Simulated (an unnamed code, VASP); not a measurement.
# Cross-check of VS2 between VASP and the unnamed code

Aim: how closely do two programs agree when they are given the same cell, functional and k mesh?

Method: plane waves, with VASP 6.6.1 beside it; single point at LDA, in the unnamed code.

### Step 1. Set-up

It takes space group P-3m1 (No. 164, trigonal). Conventional cell: a = 3.270 Å, b = 3.270 Å, c = 5.933 Å, α = 90.00°, β = 90.00°, γ = 120.00°. Nearest to S lie 3 V at 2.36 Å. V has 6 S at 2.36 Å nearest. Farther neighbours and most contacts between anions are not listed.

### Step 2. The unnamed code: single point, LDA

The unnamed code runs on its default PAW (the set named soft_2) files.

A single point gives forces, pressure and levels at one fixed geometry, so differences don't come from the geometry; what else differs is listed under the comparison.

Input file input.yaml:

```yaml
crystal:
  lattice:
    - [3.2696652274, 5.6632262978, 0.0]
    - [6.539330455, 0.0, 0.0]
    - [-3.2696652275, 0.0, -5.93307177]
  atoms:
    - { symbol: S, position: [0.3333333334, 0.7136449983, 0.76062333] }
    - { symbol: V, position: [0.0, 0.0, 0.0], spin: 2.0 }
    - { symbol: V, position: [0.5, 0.0, 0.0], spin: 2.0 }
    - { symbol: V, position: [0.5, 0.5, 0.0], spin: -2.0 }
    - { symbol: V, position: [0.0, 0.5, 0.0], spin: -2.0 }
    - { symbol: S, position: [0.8333333334, 0.7136449983, 0.76062333] }
    - { symbol: S, position: [0.8333333334, 0.2136449983, 0.76062333] }
    - { symbol: S, position: [0.3333333334, 0.2136449983, 0.76062333] }
    - { symbol: S, position: [0.1666666667, 0.7863550017, 0.23937667] }
    - { symbol: S, position: [0.6666666666, 0.7863550017, 0.23937667] }
    - { symbol: S, position: [0.6666666666, 0.2863550017, 0.23937667] }
    - { symbol: S, position: [0.1666666667, 0.2863550017, 0.23937667] }
hamiltonian:
  xc: lda
  pseudopotentials: { kind: paw }
magnetization:
  spin_polarized: true
kpoints:
  mp_grid: { grid: [4, 4, 3] }
scf:
  occupations: { method: gaussian, width: 0.05 }
  n_extra_bands: 13
output:
  forces: true
  stress: true
  eigenvalues: true
  write_density: true
  write_potential: true
  elf: true
  volumetric_format: npy
```

Run with:

```console
> dft run input.yaml --threads 4 --pin off --max-ram 9216MiB --backend cpu --events-out ev --progress --plain --runs-dir out
```

Numbers of over 12 decimals in the logs are rounded to 6 here.

Output:

```text
scf.n_extra_bands = 13 over 50 filled bands (N_el = 100.0): the run solves 63 bands
Engine: dft, aarch64-unknown-linux-gnu
Pseudopotentials: kind: paw
Pseudopotential: S, paw, valence charge 6, recommended cutoff 420 eV (normal), S.paw
Pseudopotential: V, paw, valence charge 13, recommended cutoff 420 eV (normal), V.paw
Functional definition: SPW92
  exchange = slater_x
  correlation = pw_c
Crystal: 12 atoms, lattice volume = 219.724 Å³
Basis set: ecut = 420 eV, 4263 PW (Γ)
Bands: 63, of which v1, the nominal top of the filled ones, is band 50 counted from 1 (49 counted from 0)
Symmetry: 4 space group operations
Space group: C2/m (ITA 12), of the structure as read, at distance tolerance 6.0e-5 Å
Magnetic group: BNS 12.63 (UNI 70), of the structure as read, at distance tolerance 6.0e-5 Å
k-points: 26 of 48
Non-local potential: S, projectors of the file, l = 0: 2, l = 1: 2, l = 2: 2
Non-local potential: V, projectors of the file, l = 0: 3, l = 1: 2, l = 2: 3, l = 3: 1
PAW form: soft (Blöchl's): semilocal exchange-correlation on the pseudo side does not see the compensation charge
PAW frozen core: S, regenerated for the run's functional, and the local potential with it (the file was generated under x = pbe(κ = 0.804, μ = 0.219515), c = pbe(β = 0.066725))
PAW frozen core: V, regenerated for the run's functional, and the local potential with it (the file was generated under x = pbe(κ = 0.804, μ = 0.219515), c = pbe(β = 0.066725))
PAW one-centre angular grid: S, 110 points (default); XC on 64 Gauss nodes
PAW one-centre angular grid: V, 590 points (default); XC on 64 Gauss nodes
Initial density: superposition of atomic densities (chi_scale 0.1, normalization cell, long waves kept (reshape's long-wave potential 0.05 eV rms))
Starting moments: Σ|m| = 8 μB on 4 of 12 sites
Starting magnetic order: antiferromagnet; a translation exchanges its spin sublattices: spin-degenerate at every k-point
Initial wavefunctions: pseudopotential atomic-orbital guess
Functional: x = slater, c = lda
the translation (0, 0.5, 0) carries every atom to within crystal.symmetry.tolerance of an atom of its element with the starting moment reversed, but both spin channels are solved: the dense FFT box has an odd point count along it
SCF iter   1: F=—  HF=-18413.596234 eV  |F-HF|=—  |Δ(HF+E_count)|=         —  Δρ=6.88e-2 (↑6.88e-2 ↓6.88e-2)  dr2=8.89e0  dr2_m=8.19e0  M=0.000 μB ∫|m|=1.089 μB  β_m=0.30  ethr=3.10e-3  ⟨swp⟩=6.0  Hψ=11884  notcnv=0
Mixer restart at iter 1: flushing history
preconditioner: auto → Kerker (q_TF=auto, 2.393 Å⁻¹)  [metal: Δε(μ)=0.039 eV  Ē_g=7.069 eV  σ=0.050 eV  W_gap=0.38  n_scr=50 (ndim 8)  ℏωp=20.7 eV  f_vac=0.002  D(μ)=12.76/eV (n_scr^D=124)]
spin=Collinear: Kerker preconditioning applied to the charge; magnetization (m = ρ↑ − ρ↓) channel mixes plain (no charge-response kernel on spin).
SCF iter   2: F=—  HF=-18409.809688 eV  |F-HF|=—  |Δ(HF+E_count)|=    3.79e0  Δρ=4.78e-2 (↑4.78e-2 ↓4.78e-2)  dr2=6.34e0  dr2_m=4.09e0  M=-0.000 μB ∫|m|=1.018 μB  β_m=0.60  ethr=3.10e-3  ⟨swp⟩=2.5  Hψ=5540  notcnv=0  defer=204
SCF iter   3: F=—  HF=-18409.373774 eV  |F-HF|=—  |Δ(HF+E_count)|=   4.36e-1  Δρ=1.27e-2 (↑1.27e-2 ↓1.27e-2)  dr2=1.65e0  dr2_m=2.01e-1  M=-0.002 μB ∫|m|=0.644 μB  β_m=0.65  ethr=3.10e-3  ⟨swp⟩=3.0  Hψ=5441  notcnv=0  defer=204
SCF iter   4: F=—  HF=-18408.756608 eV  |F-HF|=—  |Δ(HF+E_count)|=   6.17e-1  Δρ=3.78e-3 (↑3.78e-3 ↓3.78e-3)  dr2=4.06e-1  dr2_m=5.50e-3  M=-0.008 μB ∫|m|=0.236 μB  β_m=0.80  ethr=1.65e-3  ⟨swp⟩=2.3  Hψ=5532  notcnv=0  defer=186
SCF iter   5: F=—  HF=-18408.712170 eV  |F-HF|=—  |Δ(HF+E_count)|=   4.44e-2  Δρ=3.60e-3 (↑3.60e-3 ↓3.36e-3)  dr2=1.40e-1  dr2_m=5.94e-4  M=-0.028 μB ∫|m|=0.030 μB  β_m=0.90  ethr=4.06e-4  ⟨swp⟩=2.0  Hψ=5120  notcnv=0  defer=186
SCF iter   6: F=—  HF=-18408.783233 eV  |F-HF|=—  |Δ(HF+E_count)|=         —  Δρ=9.95e-3 (↑6.86e-3 ↓9.95e-3)  dr2=4.42e-2  dr2_m=1.41e-1  M=-1.001 μB ∫|m|=1.012 μB  β_m=0.90  ethr=1.40e-4  ⟨swp⟩=3.2  Hψ=5956  notcnv=0  defer=186
Mixer restart at iter 6: flushing history
SCF iter   7: F=—  HF=-18408.796244 eV  |F-HF|=—  |Δ(HF+E_count)|=   1.30e-2  Δρ=9.04e-3 (↑9.04e-3 ↓6.73e-3)  dr2=1.71e-2  dr2_m=1.23e-1  M=-1.746 μB ∫|m|=1.823 μB  β_m=0.95  ethr=4.42e-5  ⟨swp⟩=2.5  Hψ=6745  notcnv=0  defer=186
SCF iter   8: F=—  HF=-18408.800576 eV  |F-HF|=—  |Δ(HF+E_count)|=   4.33e-3  Δρ=7.71e-3 (↑4.59e-3 ↓7.71e-3)  dr2=2.91e-2  dr2_m=7.49e-2  M=-2.283 μB ∫|m|=2.464 μB  β_m=0.20  ethr=1.71e-5  ⟨swp⟩=2.5  Hψ=6510  notcnv=0  defer=187
SCF iter   9: F=—  HF=-18408.787096 eV  |F-HF|=—  |Δ(HF+E_count)|=   1.35e-2  Δρ=7.19e-4 (↑7.19e-4 ↓4.28e-4)  dr2=6.62e-4  dr2_m=5.28e-4  M=-2.389 μB ∫|m|=2.687 μB  β_m=0.61  ethr=1.71e-5  ⟨swp⟩=2.1  Hψ=6286  notcnv=0  defer=187
SCF iter  10: F=—  HF=-18408.789282 eV  |F-HF|=—  |Δ(HF+E_count)|=   2.19e-3  Δρ=2.25e-3 (↑2.15e-3 ↓2.25e-3)  dr2=3.40e-4  dr2_m=9.71e-3  M=-2.372 μB ∫|m|=2.653 μB  β_m=0.61  ethr=6.62e-7  ⟨swp⟩=2.0  Hψ=5508  notcnv=0  defer=187
SCF iter  11: F=—  HF=-18408.788246 eV  |F-HF|=—  |Δ(HF+E_count)|=   1.04e-3  Δρ=1.34e-3 (↑1.34e-3 ↓1.27e-3)  dr2=3.62e-5  dr2_m=3.41e-3  M=-2.401 μB ∫|m|=2.773 μB  β_m=0.52  ethr=3.40e-7  ⟨swp⟩=3.1  Hψ=6510  notcnv=0  defer=187
SCF iter  12: F=—  HF=-18408.787935 eV  |F-HF|=—  |Δ(HF+E_count)|=   3.11e-4  Δρ=8.73e-4 (↑8.73e-4 ↓8.53e-4)  dr2=8.60e-6  dr2_m=1.50e-3  M=-2.398 μB ∫|m|=2.760 μB  β_m=0.76  ethr=3.62e-8  ⟨swp⟩=2.1  Hψ=5334  notcnv=0  defer=173
SCF iter  13: F=—  HF=-18408.787693 eV  |F-HF|=—  |Δ(HF+E_count)|=   2.42e-4  Δρ=3.31e-4 (↑3.11e-4 ↓3.31e-4)  dr2=2.09e-6  dr2_m=2.07e-4  M=-2.395 μB ∫|m|=2.746 μB  β_m=0.88  ethr=8.60e-9  ⟨swp⟩=2.8  Hψ=6125  notcnv=0  defer=173
SCF iter  14: F=—  HF=-18408.787659 eV  |F-HF|=—  |Δ(HF+E_count)|=   3.42e-5  Δρ=1.04e-4 (↑9.12e-5 ↓1.04e-4)  dr2=7.57e-7  dr2_m=1.92e-5  M=-2.393 μB ∫|m|=2.740 μB  β_m=0.94  ethr=2.09e-9  ⟨swp⟩=2.8  Hψ=5948  notcnv=0  defer=173
SCF iter  15: F=—  HF=-18408.787655 eV  |F-HF|=—  |Δ(HF+E_count)|=   3.40e-6  Δρ=1.58e-5 (↑1.58e-5 ↓1.53e-5)  dr2=2.95e-7  dr2_m=4.28e-7  M=-2.393 μB ∫|m|=2.738 μB  β_m=0.75  ethr=7.57e-10  ⟨swp⟩=2.3  Hψ=5837  notcnv=0  defer=173
SCF iter  16: F=—  HF=-18408.787655 eV  |F-HF|=—  |Δ(HF+E_count)|=   4.99e-8  Δρ=1.72e-6 (↑1.30e-6 ↓1.72e-6)  dr2=1.36e-8  dr2_m=2.24e-9  M=-2.393 μB ∫|m|=2.738 μB  β_m=0.73  ethr=2.95e-10  ⟨swp⟩=2.0  Hψ=5673  notcnv=0  defer=173
SCF iter  17: F=-18408.787655 eV  HF=-18408.787655 eV  |F-HF|=5.94e-9  |Δ(HF+E_count)|=  4.37e-11  Δρ=9.31e-7 (↑5.09e-7 ↓9.31e-7)  dr2=6.46e-9  dr2_m=2.30e-10  M=-2.393 μB ∫|m|=2.738 μB  ethr=1.36e-11  ⟨swp⟩=11.7  Hψ=20019  notcnv=0
SCF 1 converged in 17 iterations: F = -18408.787655 eV  dr2 = 6.46e-9
  greatest PAW one-centre occupation: 1.000 electrons in one spin orbital (limit 2), on the V atom at site 4 (counted from 0), in its partial waves of l = 0
WARN: the starting moments were not kept: 2 of 4 ended reversed and 2 kept their direction, counting a site from 0.1 of the cell's largest site moment. The largest reversed, site 2 (counted from 0, in the order of the report's site_moments_mub), started with +2.0 μB and closes at -5.1e-1 μB in its sphere. The starting moments cancel, and the net magnetisation is 2.4e0 μB in size, over 0.1 of its absolute magnetisatio [...]
SCF converged after 17 iterations
Magnetization: -2.3928 μB (48.8036 up, 51.1964 down)
Absolute magnetization: 2.7366 μB (∫|ρ↑−ρ↓|, with the PAW one-centre terms)
Spin contamination: 0.0370 ħ² per cell (⟨S²⟩ above its minimum at these occupations)
Per-site moments (μB) at R_I (Å): [(0.00846386, 0.974465), (-0.505237, 0.974465), (-0.505237, 0.974465), (-0.505242, 0.974465), (-0.505242, 0.974465), (0.00846386, 0.974465), (0.00846386, 0.974465), (0.00846386, 0.974465), (0.00846386, 0.974465), (0.00846386, 0.974465), (0.00846386, 0.974465), (0.00846386, 0.974465)]
Free energy (F): -18408.787655 eV
Harris-Foulkes:  -18408.787655 eV  (|F-HF|=5.94e-9)
Internal energy: -18408.780710 eV  (E = F + TS)
E sigma→0 (E₀):  -18408.784182 eV
Entropy (-TS):   -0.006946 eV (-0.579 meV/atom)
Fermi energy:    8.004206 eV
--- Per-component energies (eV) ---
  E_band       = -994.268088
  E_kinetic    = 2191.733437
  E_local      = -8397.504344  (includes V_loc(G=0)·N_el)
  E_nonlocal   = 66.915029
  E_hartree    = 3666.800447
  E_xc         = -1285.066603
  E_vxc        = -1358.307449  (∫ρ·V_xc dr)
  E_paw        = -8791.961009  (= ΣΔE_a)
  E_vpaw       = -830.710152  (= ΣTr[D̂ρ^β])
  E_aug_tail   = 0.001001  (compensation charges beyond the density's cutoff)
  E_ewald      = -5862.308847
  E_core_change = 2.610179  (= ΣΔE_core)
  E_smearing   = -0.006946  (= −TS)
  E_closure    = 0.000000  (closes the sum)
  Σ components = -18408.787655   (vs F -18408.787655, Δ=0.00e0)
--- Forces (eV/Å), atoms counted from 1 ---
  atom   1  S      0.00193025     0.00110566    -0.23633967
  atom   2  V      0.00000000     0.00000000     0.00000000
  atom   3  V     -0.00000000     0.00000000     0.00000000
  atom   4  V     -0.00000000    -0.00000000     0.00000000
  atom   5  V      0.00000000     0.00000000     0.00000000
  atom   6  S      0.00193025     0.00110566    -0.23633967
  atom   7  S      0.00194788     0.00109625    -0.23634608
  atom   8  S      0.00194788     0.00109625    -0.23634608
  atom   9  S     -0.00194788    -0.00109625     0.23634608
  atom  10  S     -0.00194788    -0.00109625     0.23634608
  atom  11  S     -0.00193025    -0.00110566     0.23633967
  atom  12  S     -0.00193025    -0.00110566     0.23633967
  max |Σ_I F_I| component: 2.78e-17 eV/Å
--- Stress (GPa, compression-positive) ---
      -10.226976      -0.019209       0.023382
       -0.019209     -10.217875      -0.000659
        0.023382      -0.000659      -4.221706
  P = ⅓ Tr σ = -8.2222 GPa (-82.222 kbar)
--- Band table (eV; the first three rows and the last of 52) ---
  k-point 0 ↑: bands = [... 46 lower, 7.4218, 7.4221, 7.7235, 8.0195, 8.0204, 8.2235, 8.2238, 8.2999, ... 9 higher]
  k-point 1 ↑: bands = [... 46 lower, 7.5375, 7.6775, 7.6778, 8.0131, 8.0140, 8.1497, 8.1500, 8.9047, ... 9 higher]
  k-point 2 ↑: bands = [... 46 lower, 7.2007, 7.2371, 7.7220, 8.0160, 8.2243, 8.3222, 8.8362, 8.8996, ... 9 higher]
  k-point 25 ↓: bands = [... 46 lower, 6.4824, 6.7308, 7.5997, 7.6019, 8.1665, 8.1823, 8.4899, 8.6832, ... 9 higher]
```

Elapsed: 25 s, on 4 threads of Arm Neoverse V2, shared host; peak memory 0.99 GiB.

The run ends at a pressure of -8.22 GPa, with forces up to 0.24 eV/Å.

[end of part 1 of 2]

[Lines on the potential files, build, host, timing and source positions are cut from VASP's logs without a mark.]

[Logs are printed without paths, hosts, clocks, repeated set-up lines and the standing remarks that a program may print on its own settings, such as how far it seeks lower states.]

[Hosts, paths, dates, database ids (printed as entryN), source tags and the programs' standing remarks are cut or masked in the printed files.]
